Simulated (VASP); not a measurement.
# Ga2Pt (Fm-3m) in VASP: notebook, part 2 of 3

VASP 6.6.1.

**3. Single point, r2SCAN+D3(BJ)**

This run uses another cell than the first one, of 17.90 Å³/atom.

POSCAR reads:

```
Ga2Pt
1.0
    0.0000000000      2.9943926180      2.9943926180
    2.9943926180      0.0000000000      2.9943926180
    2.9943926180      2.9943926180      0.0000000000
Ga Pt
2 1
Direct
    0.2500000000      0.2500000000      0.2500000000
    0.7500000000      0.7500000000      0.7500000000
    0.0000000000      0.0000000000      0.0000000000
```

INCAR.step1 reads:

```
ALGO     = Normal         # electronic algorithm
EDIFF    = 1E-4           # SCF threshold, eV
ENCUT    = 520            # plane-wave cutoff, eV
GGA      = PE             # functional
ISMEAR   = 1              # smearing method
LASPH    = True           # aspherical terms in the spheres
LCHARG   = False          # write CHGCAR
LREAL    = False          # projectors in reciprocal space
LWAVE    = True           # write WAVECAR
NBANDS   = 25             # bands
NELM     = 100            # most SCF steps
PREC     = Accurate       # precision mode
SIGMA    = 0.1            # smearing width, eV
```

INCAR.step2 reads:

```
ALGO     = Normal         # electronic algorithm
EDIFF    = 1E-6           # SCF threshold, eV
ENCUT    = 520            # plane-wave cutoff, eV
ISIF     = 2              # what is computed and relaxed
ISMEAR   = 1              # smearing method
ISTART   = 1            
IVDW     = 12             # dispersion correction
LASPH    = True           # aspherical terms in the spheres
LCHARG   = True           # write CHGCAR
LELF     = True           # ELF
LMIXTAU  = True         
LREAL    = False          # projectors in reciprocal space
LVHAR    = True         
LWAVE    = False          # write WAVECAR
METAGGA  = R2SCAN         # meta-GGA
NBANDS   = 25             # bands
NELM     = 100            # most SCF steps
PREC     = Accurate       # precision mode
SIGMA    = 0.1            # smearing width, eV
VDW_A1   = 0.49484001   
VDW_A2   = 5.73083694   
VDW_S6   = 1.0          
VDW_S8   = 0.78981345
```

KPOINTS reads:

```
k-points
0
Gamma
  9 9 9
```

Potentials or basis: VASP PAW PBE potentials, release 64 (Ga_d, Pt).

On the command line:

```console
$ cat potpaw_PBE.64/Ga_d/POTCAR potpaw_PBE.64/Pt/POTCAR > POTCAR
$ cp INCAR.step1 INCAR
$ mpirun -np 1 vasp_std > vasp.out
$ cp INCAR.step2 INCAR
$ mpirun -np 1 vasp_std > vasp.out
```

OUTCAR:

```text
EDIFF = 1E-6
   ENCUT = 520
   ISIF = 2
   ISMEAR = 1
   ISTART = 1
   IVDW = 12
   LASPH = True
   LREAL = False
   METAGGA = R2SCAN
   NELM = 100
   PREC = Accurate
 IVDW          = 12

 ion  position               nearest neighbor table
   1  0.250  0.250  0.250-   3 2.59   3 2.59   3 2.59   3 2.59
   2  0.750  0.750  0.750-   3 2.59   3 2.59   3 2.59   3 2.59
   3  0.000  0.000  0.000-   1 2.59   2 2.59   2 2.59   2 2.59   2 2.59   1 2.59   1 2.59   1 2.59

  LATTYP: Found a face centered cubic cell.
 ALAT       =     5.9887852360

  Lattice vectors:

 A1 = (   0.0000000000,   2.9943926180,   2.9943926180)
 A2 = (   2.9943926180,   0.0000000000,   2.9943926180)
 A3 = (   2.9943926180,   2.9943926180,   0.0000000000)

Analysis of symmetry for initial positions (statically):
=====================================================================
 Subroutine PRICEL returns:
 Original cell was already a primitive cell.

 Routine SETGRP: Setting up the symmetry group for a
 face centered cubic supercell.

 Subroutine GETGRP returns: Found 48 space group operations
 (whereof 48 operations were pure point group operations)
 out of a pool of 48 trial point group operations.

The static configuration has the point symmetry O_h .

Analysis of symmetry for dynamics (positions and initial velocities):
=====================================================================
 Subroutine PRICEL returns:
 Original cell was already a primitive cell.

 Routine SETGRP: Setting up the symmetry group for a
 face centered cubic supercell.

 Subroutine GETGRP returns: Found 48 space group operations
 (whereof 48 operations were pure point group operations)
 out of a pool of 48 trial point group operations.

The dynamic configuration has the point symmetry O_h .

 Subroutine INISYM returns: Found 48 space group operations
 (whereof 48 operations are pure point group operations),
 and found     1 'primitive' translations

----------------------------------------------------------------------------------------

                                     Primitive cell

  volume of cell :      53.6978

  direct lattice vectors                    reciprocal lattice vectors
     0.000000000  2.994392618  2.994392618    -0.166978771  0.166978771  0.166978771
     2.994392618  0.000000000  2.994392618     0.166978771 -0.166978771  0.166978771
     2.994392618  2.994392618  0.000000000     0.166978771  0.166978771 -0.166978771

  length of vectors
     4.234710651  4.234710651  4.234710651     0.289215716  0.289215716  0.289215716

  position of ions in fractional coordinates (direct lattice)
     0.250000000  0.250000000  0.250000000
     0.750000000  0.750000000  0.750000000
     0.000000000  0.000000000  0.000000000

  ion indices of the primitive-cell ions
   primitive index   ion index
                 1           1
                 2           2
                 3           3

----------------------------------------------------------------------------------------

 KPOINTS: k-points

Automatic generation of k-mesh.
 Grid dimensions read from file:
 generate k-points for:    9    9    9

 Generating k-lattice:

  Cartesian coordinates                     Fractional coordinates (reciprocal lattice)
    -0.018553197  0.018553197  0.018553197     0.111111111  0.000000000  0.000000000
     0.018553197 -0.018553197  0.018553197     0.000000000  0.111111111  0.000000000
     0.018553197  0.018553197 -0.018553197     0.000000000  0.000000000  0.111111111

  Length of vectors
     0.032135080  0.032135080  0.032135080

  Shift w.r.t. Gamma in fractional coordinates (k-lattice)
     0.000000000  0.000000000  0.000000000

 Subroutine IBZKPT returns following result:
 ===========================================

 Found     35 irreducible k-points:

 Following reciprocal coordinates:
            Coordinates               Weight
  0.000000  0.000000  0.000000      1.000000
  0.111111  0.000000  0.000000      8.000000
  0.222222  0.000000  0.000000      8.000000
  0.333333  0.000000  0.000000      8.000000
  0.444444  0.000000  0.000000      8.000000
  0.111111  0.111111  0.000000      6.000000
[... 16 lines left out ...]
 -0.333333  0.333333  0.000000     12.000000
  0.444444  0.444444  0.000000      6.000000
 [... further k-points ...]
   k-points           NKPTS =     35   k-points in BZ     NKDIM =     35   number of bands    NBANDS=     25
   number of dos      NEDOS =    301   number of ions     NIONS =      3
   total plane-waves  NPLWV =  32768
   dimension x,y,z NGX =    32 NGY =   32 NGZ =   32
   dimension x,y,z NGXF=    64 NGYF=   64 NGZF=   64
   ions per type =               2   1
   NGX,Y,Z   is equivalent  to a cutoff of  12.56, 12.56, 12.56 a.u.
   NGXF,Y,Z  is equivalent  to a cutoff of  25.13, 25.13, 25.13 a.u.
 SYSTEM =  unknown system
   PREC   = accura    normal or accurate (medium, high low for compatibility)
   ISTART =      1    job   : 0-new  1-cont  2-samecut
   ICHARG =      0    charge: 1-file 2-atom 10-const
   ISPIN  =      1    spin polarized calculation?
   LNONCOLLINEAR =      F non collinear calculations
   LSORBIT =      F    spin-orbit coupling
   LASPH  =      T    aspherical Exc in radial PAW
   ENCUT  =  520.0 eV  38.22 Ry    6.18 a.u.   7.87  7.87  7.87*2*pi/ulx,y,z
   NELM   =    100;   NELMIN=  2; NELMDL=  0     # of ELM steps
   EDIFF  = 0.1E-05   stopping-criterion for ELM
   LREAL  =      F    real-space projection
   EDIFFG = 0.1E-04   stopping-criterion for IOM
   NSW    =      0    number of steps for IOM
   IBRION =     -1    ionic relax: 0-MD 1-quasi-New 2-CG
   NFREE  =      0    steps in history (QN), initial steepest desc. (CG)
   ISIF   =      2    stress and relaxation
   ISYM   =      2    0-nonsym 1-usesym 2-fastsym
   POTIM  = 0.5000    time-step for ionic-motion
   TEBEG  =    0.0;   TEEND  =   0.0 temperature during run
   PSTRESS=    0.0 pullay stress
   NELECT =      36.0000    total number of electrons
   NUPDOWN=      -1.0000    fix difference up-down
   EMIN   =  10.00;   EMAX   =-10.00  energy-range for DOS
   EFERMI =   0.00;   METHOD = LEGACY
   ISMEAR =     1;   SIGMA  =   0.10  broadening in eV -4-tet -1-fermi 0-gaus
   EFERMI_NEDOS =   21; number of points for ismear=-14 and -15
   IALGO  =     38    algorithm
   IMIX   =      4    mixing-type and parameters
     AMIX     =   0.40;   BMIX     =  1.00
     AMIX_MAG =   1.60;   BMIX_MAG =  1.00
  volume/ion in A,a.u.               =      17.90       120.79
  Fermi-wavevector in a.u.,A,eV,Ry     =   1.432815  2.707629 27.932218  2.052960
  Thomas-Fermi vector in A             =   2.552402
   LORBIT       =      0    0 simple, 1 ext, 2 COOP (PROOUT), +10 PAW based schemes
   METAGGA = R2SCAN    functional components
   LHFCALC =     F    Hartree Fock is set to
   AEXX    =    0.0000 exact exchange contribution
   IVDW    =    12    specifies the selected vdW correction
   LEPSILON=     F    determine dielectric tensor
   LRPA    =     F    only Hartree local field effects (RPA)
 non-spin polarized calculation
 Methfessel and Paxton  Order N= 1 SIGMA  =   0.10
  energy-cutoff  :      520.00
  volume of cell :       53.70
 maximum number of plane-waves:      1464
   NGX = 15   NGY = 15   NGZ = 15

 number of electron      36.0000019 magnetization

 Free energy of the ion-electron system (eV)
  ---------------------------------------------------
  ext. energy  EPLUGINS =         0.00000000
  ---------------------------------------------------
  free energy    TOTEN  =       -76.28057585 eV

  energy without entropy =      -76.27965163  energy(sigma->0) =      -76.28026778

 E-fermi :   6.7001     XC(G=0): -12.5526

 val. band max:        6.6817002874   @ k =   0.4444   0.3333   0.1111
 cond. band min:       6.8414809451   @ k =  -0.4444   0.2222   0.0000
 fundamental gap:      0.1597806577
 Fermi energy:         6.7000999899

 k-point     1 :       0.0000    0.0000    0.0000
  band No.  band energies     occupation
      1      -8.8633      2.00000
      2      -8.8633      2.00000
      3      -8.7646      2.00000
      4      -8.7646      2.00000
      5      -8.7646      2.00000
      6      -8.6022      2.00000
[... 17 lines left out ...]
     24      13.2791      0.00000
     25      13.2792      0.00000
[... 621 lines left out ...]
      3      -8.7403      2.00000
      4      -8.6923      2.00000
      5      -8.6923      2.00000
      6      -8.6594      2.00000
[... 17 lines left out ...]
     24      17.2908      0.00000
     25      18.2087      0.00000

 [... further k-points ...]

------------------------ aborting loop because EDIFF is reached ----------------------------------------

 Edisp (eV)   -0.59353

 E8    (eV) :    -0.2197

  FORCE on cell =-STRESS in cart. coord.  units (eV):
  Direction    XX          YY          ZZ          XY          YZ          ZX
  --------------------------------------------------------------------------------------
  -------------------------------------------------------------------------------------
  Total      -1.74785    -1.74785    -1.74785    -0.00000     0.00000    -0.00000
  in kB     -52.15050   -52.15050   -52.15050    -0.00000     0.00000    -0.00000
  external pressure =      -52.15 kB  Pullay stress =        0.00 kB

 VOLUME and BASIS-vectors are now :
 -----------------------------------------------------------------------------
  energy-cutoff  :      520.00
  volume of cell :       53.70
      direct lattice vectors                 reciprocal lattice vectors
     0.000000000  2.994392618  2.994392618    -0.166978771  0.166978771  0.166978771
     2.994392618  0.000000000  2.994392618     0.166978771 -0.166978771  0.166978771
     2.994392618  2.994392618  0.000000000     0.166978771  0.166978771 -0.166978771

 POSITION                                       TOTAL-FORCE (eV/Angst)
 -----------------------------------------------------------------------------------
      1.49720      1.49720      1.49720        -0.000000     -0.000000      0.000000
      4.49159      4.49159      4.49159         0.000000      0.000000     -0.000000
      0.00000      0.00000      0.00000        -0.000000     -0.000000     -0.000000
 -----------------------------------------------------------------------------------
    total drift:                               -0.000000     -0.000000      0.000000

  FREE ENERGIE OF THE ION-ELECTRON SYSTEM (eV)
  ---------------------------------------------------
  free  energy   TOTEN  =       -76.8741047773 eV

  energy  without entropy=      -76.8731805520  energy(sigma->0) =      -76.87379670
```

Wall time 54 s (1 thread of Intel Xeon 6975P-C (Granite Rapids), shared host); peak memory 0.22 GiB.

What came out:

| Property | Result |
| --- | --- |
| Free energy | -76.8741 eV |
| Pressure | -5.2 GPa |
| Band gap on the k mesh | zero (bands 18 and 19 overlap by 6.88 eV) |
| Dispersion energy per atom | -0.198 eV |

Levels at points of the mesh, in eV from the Fermi level:
```
           k point  band 15  band 16  band 17  band 18  band 19  band 20  band 21  band 22
(0.00, 0.00, 0.00)    -3.43    -3.43     0.21     5.22     5.22     5.22     5.26     5.26
```

Caveat: the cell stands under tension; the PAW data sets were made with another functional, which shifts forces and pressure a little; spin-orbit coupling is left out, which moves the levels of the heavy elements.

(Part 2 of 3 ends here.)
